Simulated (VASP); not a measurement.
## Band gap of GaS: cutoff, mesh and cell

How far does the LDA gap of GaS depend on cutoff, mesh and cell? The starting structure is a measured crystal structure from the Crystallography Open Database. Cell and atoms stay as given unless a step says otherwise.

Program: VASP 6.6.1. Level of theory: Kohn-Sham DFT with plane waves and PAW; LDA. Results are calculated unless marked as measured.

**1. Set-up**

The structure is hexagonal, space group P6_3/mmc (No. 194). Conventional cell: a = 3.585 Å, b = 3.585 Å, c = 15.500 Å, α = 90.00°, β = 90.00°, γ = 120.00°. Ga has 3 S at 2.34 Å and 1 Ga at 2.48 Å nearest. Nearest to S lie 3 Ga at 2.34 Å. Farther neighbours and most contacts between anions are not listed.

Coordinates:

```xyz
8
Lattice="3.5850 0.0000 0.0000 -1.7925 3.1047 0.0000 0.0000 0.0000 15.5000" Properties=species:S:1:pos:R:3 pbc="T T T"
Ga    1.7925    1.0349   12.8650
Ga    0.0000    2.0698    5.1150
Ga    1.7925    1.0349   10.3850
Ga    0.0000    2.0698    2.6350
S     1.7925    1.0349    6.2000
S     0.0000    2.0698   13.9500
S     1.7925    1.0349    1.5500
S     0.0000    2.0698    9.3000
```

**2. Reference bands**

Contents of INCAR:

```
SYSTEM = GaS
PREC = Accurate
ENCUT = 350
EDIFF = 1E-06
NELM = 100
ISMEAR = 0
SIGMA = 0.03
LREAL = .FALSE.
ALGO = Normal
GGA = CA
NBANDS = 59
LORBIT = 11
LWAVE = .FALSE.
LCHARG = .FALSE.
KPAR = 4
```

Contents of POSCAR:

```
GaS
1.0
    3.5850000000      0.0000000000      0.0000000000
   -1.7925000000      3.1047010726      0.0000000000
    0.0000000000      0.0000000000     15.5000000000
Ga S
4 4
Direct
    0.6666666667      0.3333333333      0.8300000000
    0.3333333333      0.6666666667      0.3300000000
    0.6666666667      0.3333333333      0.6700000000
    0.3333333333      0.6666666667      0.1700000000
    0.6666666667      0.3333333333      0.4000000000
    0.3333333333      0.6666666667      0.9000000000
    0.6666666667      0.3333333333      0.1000000000
    0.3333333333      0.6666666667      0.6000000000
```

Contents of KPOINTS:

```
Automatic mesh
0
Gamma
8 8 2
0 0 0
```

Contents of KPOINTS_OPT:

```
Line mode
8
Line-mode
Reciprocal
  0.00000000   0.00000000   0.00000000 GAMMA
  0.50000000   0.00000000   0.00000000 M

  0.50000000   0.00000000   0.00000000 M
  0.33333333   0.33333333   0.00000000 K

  0.33333333   0.33333333   0.00000000 K
  0.00000000   0.00000000   0.00000000 GAMMA

  0.00000000   0.00000000   0.00000000 GAMMA
  0.00000000   0.00000000   0.50000000 A

  0.00000000   0.00000000   0.50000000 A
  0.50000000   0.00000000   0.50000000 L

  0.50000000   0.00000000   0.50000000 L
  0.33333333   0.33333333   0.50000000 H

  0.33333333   0.33333333   0.50000000 H
  0.00000000   0.00000000   0.50000000 A

  0.50000000   0.00000000   0.50000000 L
  0.50000000   0.00000000   0.00000000 M

  0.33333333   0.33333333   0.00000000 K
  0.33333333   0.33333333   0.50000000 H
```

The projector-augmented-wave data sets are Ga_d and S (LDA family, release 64).

Run with:

```console
$ mpirun -np 4 vasp_std
```

The log of the run:

```text
[banner, memory and clock lines left out]
running    4 mpi-ranks, on    1 nodes
 distrk:  each k-point on    1 cores,    4 groups
 distr:  one band on    1 cores,    1 groups

 POSCAR found type information on POSCAR GaS
 POSCAR found :  2 types and       8 ions
 LDA part: xc-table for (Slater(with rela. corr.)+CA(PZ))
 , standard interpolation
 POSCAR, INCAR and KPOINTS ok, starting setup
 FFT: planning ... GRIDC
 FFT: planning ... GRID_SOFT
 FFT: planning ... GRID
 WAVECAR not read
 entering main loop
       N       E                     dE             d eps       ncg     rms          rms(c)
DAV:   1     0.634989433205E+03    0.63499E+03   -0.26073E+04  2714   0.150E+03
DAV:   2     0.783326049188E+02   -0.55666E+03   -0.51120E+03  2464   0.445E+02
DAV:   3    -0.316243707838E+02   -0.10996E+03   -0.10620E+03  2816   0.142E+02
DAV:   4    -0.390649617051E+02   -0.74406E+01   -0.73559E+01  2928   0.395E+01
DAV:   5    -0.393768760763E+02   -0.31191E+00   -0.31142E+00  3272   0.764E+00    0.127E+01
DAV:   6    -0.384282857487E+02    0.94859E+00   -0.10391E+00  3561   0.147E+01    0.848E+00
DAV:   7    -0.383047757681E+02    0.12351E+00   -0.81968E-01  2794   0.390E+00    0.114E+00
DAV:   8    -0.382930706395E+02    0.11705E-01   -0.14596E-01  3039   0.293E+00    0.100E+00
DAV:   9    -0.382926328088E+02    0.43783E-03   -0.19418E-02  3016   0.891E-01    0.378E-01
DAV:  10    -0.382922866042E+02    0.34620E-03   -0.26807E-03  3281   0.288E-01    0.180E-01
DAV:  11    -0.382922718899E+02    0.14714E-04   -0.39406E-04  2832   0.907E-02    0.440E-02
DAV:  12    -0.382922736589E+02   -0.17690E-05   -0.69799E-05  3275   0.399E-02    0.436E-02
DAV:  13    -0.382922738691E+02   -0.21025E-06   -0.69700E-06  3245   0.215E-02
   1 F= -.38292274E+02 E0= -.38292274E+02  d E =-.194661E-16
 Start KPOINTS_OPT (optional k-point list driver)
k-point batch [1-20\72]
       N       E                     dE             ncg
DAV:   1     0.314323706143E+04   -0.30182E+05     2770
DAV:   2    -0.806050999077E+04   -0.11204E+05     2480
DAV:   3    -0.102300585699E+05   -0.21695E+04     2864
DAV:   4    -0.103699510334E+05   -0.13989E+03     2952
DAV:   5    -0.103752358698E+05   -0.52848E+01     3232
DAV:   6    -0.103754456322E+05   -0.20976E+00     3270
DAV:   7    -0.103754482712E+05   -0.26389E-02     3261
DAV:   8    -0.103754483290E+05   -0.57863E-04     3237
DAV:   9    -0.103754483296E+05   -0.52560E-06     2037
[...]
k-point batch [61-72\72]
       N       E                     dE             ncg
DAV:   1     0.113425038661E+05   -0.25301E+05     1644
DAV:   2     0.474302661685E+04   -0.65995E+04     1480
DAV:   3     0.350185159830E+04   -0.12412E+04     1672
DAV:   4     0.342421900966E+04   -0.77633E+02     1864
DAV:   5     0.342158959351E+04   -0.26294E+01     1856
DAV:   6     0.342147836138E+04   -0.11123E+00     2015
DAV:   7     0.342147704828E+04   -0.13131E-02     1904
DAV:   8     0.342147701569E+04   -0.32589E-04     1958
DAV:   9     0.342147701541E+04   -0.28697E-06     1205
```

Elapsed: 2.2 min, on 4 MPI ranks of Intel Xeon Platinum 8488C (Sapphire Rapids), shared host; peak memory 1.1 GiB.

The logs omit lines about the potential files and the build; timing stands in the text.

OUTCAR, selected parts (step 2):

```text
ion  position               nearest neighbor table
   1  0.667  0.333  0.830-   6 2.34   6 2.34   6 2.34   3 2.48
   2  0.333  0.667  0.330-   5 2.34   5 2.34   5 2.34   4 2.48
   3  0.667  0.333  0.670-   8 2.34   8 2.34   8 2.34   1 2.48
   4  0.333  0.667  0.170-   7 2.34   7 2.34   7 2.34   2 2.48
   5  0.667  0.333  0.400-   2 2.34   2 2.34   2 2.34
   6  0.333  0.667  0.900-   1 2.34   1 2.34   1 2.34
   7  0.667  0.333  0.100-   4 2.34   4 2.34   4 2.34
   8  0.333  0.667  0.600-   3 2.34   3 2.34   3 2.34

  LATTYP: Found a hexagonal cell.
 ALAT       =     3.5850000000
 C/A-ratio  =     4.3235704324

 Subroutine GETGRP returns: Found 24 space group operations
 (whereof 12 operations were pure point group operations)

The static configuration has the point symmetry D_3d.
 The point group associated with its full space group is D_6h.

 Found     20 irreducible k-points:

   k-points           NKPTS =     20   k-points in BZ     NKDIM =     20   number of bands    NBANDS=     59

   dimension x,y,z NGX =    24 NGY =   24 NGZ =   96
   dimension x,y,z NGXF=    48 NGYF=   48 NGZF=  192

   ENCUT  =  350.0 eV  25.72 Ry    5.07 a.u.   5.47  5.47 23.64*2*pi/ulx,y,z

   NELECT =      76.0000    total number of electrons

 k-points in reciprocal lattice and weights: Automatic mesh
   0.00000000  0.00000000  0.00000000       0.008
   0.12500000  0.00000000  0.00000000       0.047
   0.25000000  0.00000000  0.00000000       0.047
   0.37500000  0.00000000  0.00000000       0.047
   0.50000000  0.00000000  0.00000000       0.023
   0.12500000  0.12500000  0.00000000       0.047
   0.25000000  0.12500000  0.00000000       0.094
   0.37500000  0.12500000  0.00000000       0.094
   0.25000000  0.25000000  0.00000000       0.047
[...]
0.25000000  0.25000000  0.50000000       0.047
   0.37500000  0.25000000  0.50000000       0.047

 average (electrostatic) potential at core
       1 -67.5288       2 -67.5288       3 -67.5288       4 -67.5288       5 -88.2541
       6 -88.2541       7 -88.2541       8 -88.2541

 E-fermi :   3.9460

 k-point     1 :       0.0000    0.0000    0.0000
  band No.  band energies     occupation
    ...
     34       2.2620      2.00000
     35       2.2620      2.00000
     36       2.3568      2.00000
     37       2.3568      2.00000
     38       3.7829      2.00000
     39       5.2142      0.00000
     40       5.9644      0.00000
     41       6.4289      0.00000
     42       6.6394      0.00000
     43       8.3154      0.00000
    ...

 k-point     2 :       0.1250    0.0000    0.0000
  band No.  band energies     occupation
    ...
     34       2.0105      2.00000
     35       2.0274      2.00000
     36       2.1495      2.00000
     37       2.5940      2.00000
     38       3.6728      2.00000
     39       6.0594      0.00000
     40       6.5326      0.00000
     41       6.9705      0.00000
     42       7.1992      0.00000
     43       7.8888      0.00000
    ...

 k-point     3 :       0.2500    0.0000    0.0000
  band No.  band energies     occupation
    ...
     34       1.5367      2.00000
     35       1.5398      2.00000
     36       1.7072      2.00000
     37       2.7488      2.00000
     38       3.1780      2.00000
     39       5.9807      0.00000
     40       6.3898      0.00000
     41       6.4318      0.00000
     42       6.5057      0.00000
     43       8.1677      0.00000
    ...

  Total       -2.9291045     -2.9291045     -3.5289671      0.0000000      0.0000000     -0.0000000
  in kB      -27.2022478    -27.2022478    -32.7731017      0.0000000      0.0000000     -0.0000000
  external PRESSURE =     -29.0591991 kB  Pullay stress =       0.0000000 kB

  energy-cutoff  :      350.00
  volume of cell :      172.52
      direct lattice vectors                 reciprocal lattice vectors
     3.585000000  0.000000000  0.000000000     0.278940028  0.161046100  0.000000000
    -1.792500000  3.104701073  0.000000000     0.000000000  0.322092200  0.000000000
     0.000000000  0.000000000 15.500000000     0.000000000  0.000000000  0.064516129

 POSITION                                       TOTAL-FORCE (eV/Angst)
 -----------------------------------------------------------------------------------
      1.79250      1.03490     12.86500         0.000000      0.000000     -0.167692
     -0.00000      2.06980      5.11500        -0.000000      0.000000     -0.167692
      1.79250      1.03490     10.38500         0.000000     -0.000000      0.167692
     -0.00000      2.06980      2.63500        -0.000000     -0.000000      0.167692
      1.79250      1.03490      6.20000         0.000000      0.000000     -0.244296
     -0.00000      2.06980     13.95000         0.000000     -0.000000     -0.244296
      1.79250      1.03490      1.55000        -0.000000      0.000000      0.244296
     -0.00000      2.06980      9.30000         0.000000     -0.000000      0.244296
 -----------------------------------------------------------------------------------
    total drift:                               -0.000000      0.000000      0.000000

  FREE ENERGIE OF THE ION-ELECTRON SYSTEM (eV)
  ---------------------------------------------------
  free  energy   TOTEN  =       -38.2922738691 eV

  energy  without entropy=      -38.2922738691  energy(sigma->0) =      -38.29227387

 total charge
# of ion       s       p       d       tot
------------------------------------------
    1        0.887   0.770  10.013  11.670
    2        0.887   0.770  10.013  11.670
    3        0.887   0.770  10.013  11.670
    4        0.887   0.770  10.013  11.670
    5        1.348   2.355   0.000   3.703
    6        1.348   2.355   0.000   3.703
    7        1.348   2.355   0.000   3.703
    8        1.348   2.355   0.000   3.703
--------------------------------------------------
tot          8.938  12.500  40.051  61.490

[... 3 further parts left out ...]
```

Spin-orbit coupling is off here; it would split degenerate levels. At this level the cell is under a tension of 2.9 GPa, so at these settings it is away from equilibrium.

The reference gap is 1.431 eV.

**3. Bands with cell and atoms relaxed by LDA**

Against step 2 the input has another starting structure. The cell comes from a relaxation at this level, not shown (164.75 Å³).

INCAR is that of step 2.

Contents of POSCAR:

```
GaS
1.0
    3.5360745064      0.0000000000      0.0000000000
   -1.7680372532      3.0623303523      0.0000000000
    0.0000000000      0.0000000000     15.2140635535
Ga S
4 4
Direct
    0.6666666667      0.3333333333      0.8292278945
    0.3333333333      0.6666666667      0.3292278945
    0.6666666667      0.3333333333      0.6707721055
    0.3333333333      0.6666666667      0.1707721055
    0.6666666667      0.3333333333      0.4002010382
    0.3333333333      0.6666666667      0.9002010382
    0.6666666667      0.3333333333      0.0997989618
    0.3333333333      0.6666666667      0.5997989618
```

KPOINTS is that of step 2.

KPOINTS_OPT is that of step 2.

Run with:

```console
$ mpirun -np 4 vasp_std
```

The log of the run:

```text
[... set-up lines as in an earlier step ...]
 entering main loop
       N       E                     dE             d eps       ncg     rms          rms(c)
DAV:   1     0.645995668794E+03    0.64600E+03   -0.25777E+04  2722   0.154E+03
DAV:   2     0.779871601701E+02   -0.56801E+03   -0.52030E+03  2472   0.460E+02
DAV:   3    -0.320593612228E+02   -0.11005E+03   -0.10668E+03  2893   0.143E+02
DAV:   4    -0.392228846493E+02   -0.71635E+01   -0.70979E+01  2936   0.394E+01
[...]
DAV:  12    -0.383673142457E+02    0.48309E-06   -0.80127E-05  3018   0.453E-02    0.315E-02
DAV:  13    -0.383673149483E+02   -0.70255E-06   -0.10751E-05  3389   0.317E-02    0.105E-02
DAV:  14    -0.383673147778E+02    0.17041E-06   -0.34956E-06  2468   0.196E-02
   1 F= -.38367315E+02 E0= -.38367315E+02  d E =-.406217E-18
 Start KPOINTS_OPT (optional k-point list driver)
k-point batch [1-20\72]
       N       E                     dE             ncg
DAV:   1     0.368669972563E+04   -0.29585E+05     2714
DAV:   2    -0.752176325349E+04   -0.11208E+05     2456
DAV:   3    -0.968707439237E+04   -0.21653E+04     2864
DAV:   4    -0.982482682967E+04   -0.13775E+03     2861
DAV:   5    -0.983025763777E+04   -0.54308E+01     3296
DAV:   6    -0.983048252769E+04   -0.22489E+00     3187
DAV:   7    -0.983048547415E+04   -0.29465E-02     3365
DAV:   8    -0.983048553614E+04   -0.61988E-04     3121
DAV:   9    -0.983048553671E+04   -0.56914E-06     2122
[...]
k-point batch [61-72\72]
       N       E                     dE             ncg
DAV:   1     0.120545612251E+05   -0.25109E+05     1628
DAV:   2     0.536580570332E+04   -0.66888E+04     1488
DAV:   3     0.408982248621E+04   -0.12760E+04     1672
DAV:   4     0.401076141624E+04   -0.79061E+02     1756
DAV:   5     0.400780624982E+04   -0.29552E+01     1920
DAV:   6     0.400764113800E+04   -0.16511E+00     1997
DAV:   7     0.400763949334E+04   -0.16447E-02     1976
DAV:   8     0.400763944907E+04   -0.44273E-04     1989
DAV:   9     0.400763944871E+04   -0.35633E-06     1280
```

It took 2.1 min on 4 MPI ranks; peak memory 1.1 GiB.

Parts of OUTCAR (step 3):

```text
  Total       -0.0665729     -0.0665729     -0.0582136      0.0000000     -0.0000000      0.0000000
  in kB       -0.6474251     -0.6474251     -0.5661298      0.0000000     -0.0000000      0.0000000
  external PRESSURE =      -0.6203267 kB  Pullay stress =       0.0000000 kB

 POSITION                                       TOTAL-FORCE (eV/Angst)
 -----------------------------------------------------------------------------------
      1.76804      1.02078     12.61593         0.000000     -0.000000     -0.000455
     -0.00000      2.04155      5.00889        -0.000000     -0.000000     -0.000455
      1.76804      1.02078     10.20517         0.000000      0.000000      0.000455
     -0.00000      2.04155      2.59814        -0.000000      0.000000      0.000455
      1.76804      1.02078      6.08868        -0.000000     -0.000000      0.002005
     -0.00000      2.04155     13.69572         0.000000      0.000000      0.002005
      1.76804      1.02078      1.51835        -0.000000     -0.000000     -0.002005
     -0.00000      2.04155      9.12538         0.000000      0.000000     -0.002005
 -----------------------------------------------------------------------------------
    total drift:                               -0.000000      0.000000     -0.000000

  FREE ENERGIE OF THE ION-ELECTRON SYSTEM (eV)
  ---------------------------------------------------
  free  energy   TOTEN  =       -38.3673147778 eV

  energy  without entropy=      -38.3673147778  energy(sigma->0) =      -38.36731478

[... 1 part as in an earlier step ...]

[... 2 further parts left out ...]
[key lines of the parts left out:]
E-fermi :   4.4257
```

With cell and atoms relaxed by LDA the gap is 1.370 eV, -0.061 eV from the reference.

**4. Bands with no band path**

Against step 2 the input has no band path (also changed: NBANDS).

Edit INCAR of step 3 so:

```diff
@@ -10,3 +10,3 @@
 GGA = CA
-NBANDS = 59
+NBANDS = 47
 LORBIT = 11
```

Contents of POSCAR:

```
GaS
1.0
    3.5850000000      0.0000000000      0.0000000000
   -1.7925000000      3.1047010726      0.0000000000
    0.0000000000      0.0000000000     15.5000000000
Ga S
4 4
Direct
    0.6666666667      0.3333333333      0.8300000000
    0.3333333333      0.6666666667      0.3300000000
    0.6666666667      0.3333333333      0.6700000000
    0.3333333333      0.6666666667      0.1700000000
    0.6666666667      0.3333333333      0.4000000000
    0.3333333333      0.6666666667      0.9000000000
    0.6666666667      0.3333333333      0.1000000000
    0.3333333333      0.6666666667      0.6000000000
```

KPOINTS is that of step 3.

Run with:

```console
$ mpirun -np 4 vasp_std
```

The log of the run:

```text
[... set-up lines as in an earlier step ...]
 entering main loop
       N       E                     dE             d eps       ncg     rms          rms(c)
DAV:   1     0.649160357563E+03    0.64916E+03   -0.28002E+04  2040   0.189E+03
DAV:   2     0.708776496434E+02   -0.57828E+03   -0.55574E+03  2052   0.533E+02
DAV:   3    -0.320658962173E+02   -0.10294E+03   -0.99861E+02  2199   0.162E+02
DAV:   4    -0.391667528987E+02   -0.71009E+01   -0.70428E+01  2411   0.460E+01
[...]
DAV:  12    -0.382922719066E+02    0.15566E-04   -0.92576E-05  2842   0.769E-02    0.279E-02
DAV:  13    -0.382922738286E+02   -0.19219E-05   -0.16330E-05  2425   0.320E-02    0.189E-02
DAV:  14    -0.382922738696E+02   -0.41040E-07   -0.62215E-06  2139   0.255E-02
   1 F= -.38292274E+02 E0= -.38292274E+02  d E =-.224759E-12
```

Run time: 38 s. Hardware: 4 MPI ranks; peak memory 0.87 GiB.

Parts of OUTCAR (step 4):

```text
  Total       -3.0575586     -3.0575586     -3.6751924      0.0000000      0.0000000     -0.0000000
  in kB      -28.3951860    -28.3951860    -34.1310784      0.0000000      0.0000000     -0.0000000
  external PRESSURE =     -30.3071501 kB  Pullay stress =       0.0000000 kB

 POSITION                                       TOTAL-FORCE (eV/Angst)
 -----------------------------------------------------------------------------------
      1.79250      1.03490     12.86500        -0.000000     -0.000000     -0.167223
     -0.00000      2.06980      5.11500        -0.000000      0.000000     -0.167223
      1.79250      1.03490     10.38500        -0.000000     -0.000000      0.167223
     -0.00000      2.06980      2.63500         0.000000      0.000000      0.167223
      1.79250      1.03490      6.20000         0.000000     -0.000000     -0.244080
     -0.00000      2.06980     13.95000        -0.000000      0.000000     -0.244080
      1.79250      1.03490      1.55000         0.000000     -0.000000      0.244080
     -0.00000      2.06980      9.30000        -0.000000     -0.000000      0.244080
 -----------------------------------------------------------------------------------
    total drift:                               -0.000000      0.000000      0.000000

  FREE ENERGIE OF THE ION-ELECTRON SYSTEM (eV)
  ---------------------------------------------------
  free  energy   TOTEN  =       -38.2922738696 eV

  energy  without entropy=      -38.2922738696  energy(sigma->0) =      -38.29227387

[... 1 part as in an earlier step ...]

[... 2 further parts left out ...]
[key lines of the parts left out:]
E-fermi :   3.9176
```

With no band path the gap is 1.431 eV, +0.000 eV from the reference, read on the mesh alone.

[end of part 1 of 2]

[Lines on the potential files, build, host, timing and source positions are cut from VASP's logs without a mark.]

[Logs are printed without paths, hosts, clocks, repeated set-up lines and the standing remarks that a program may print on its own settings, such as how far it seeks lower states.]

[Hosts, paths, dates, database ids (printed as entryN), source tags and the programs' standing remarks are cut or masked in the printed files.]
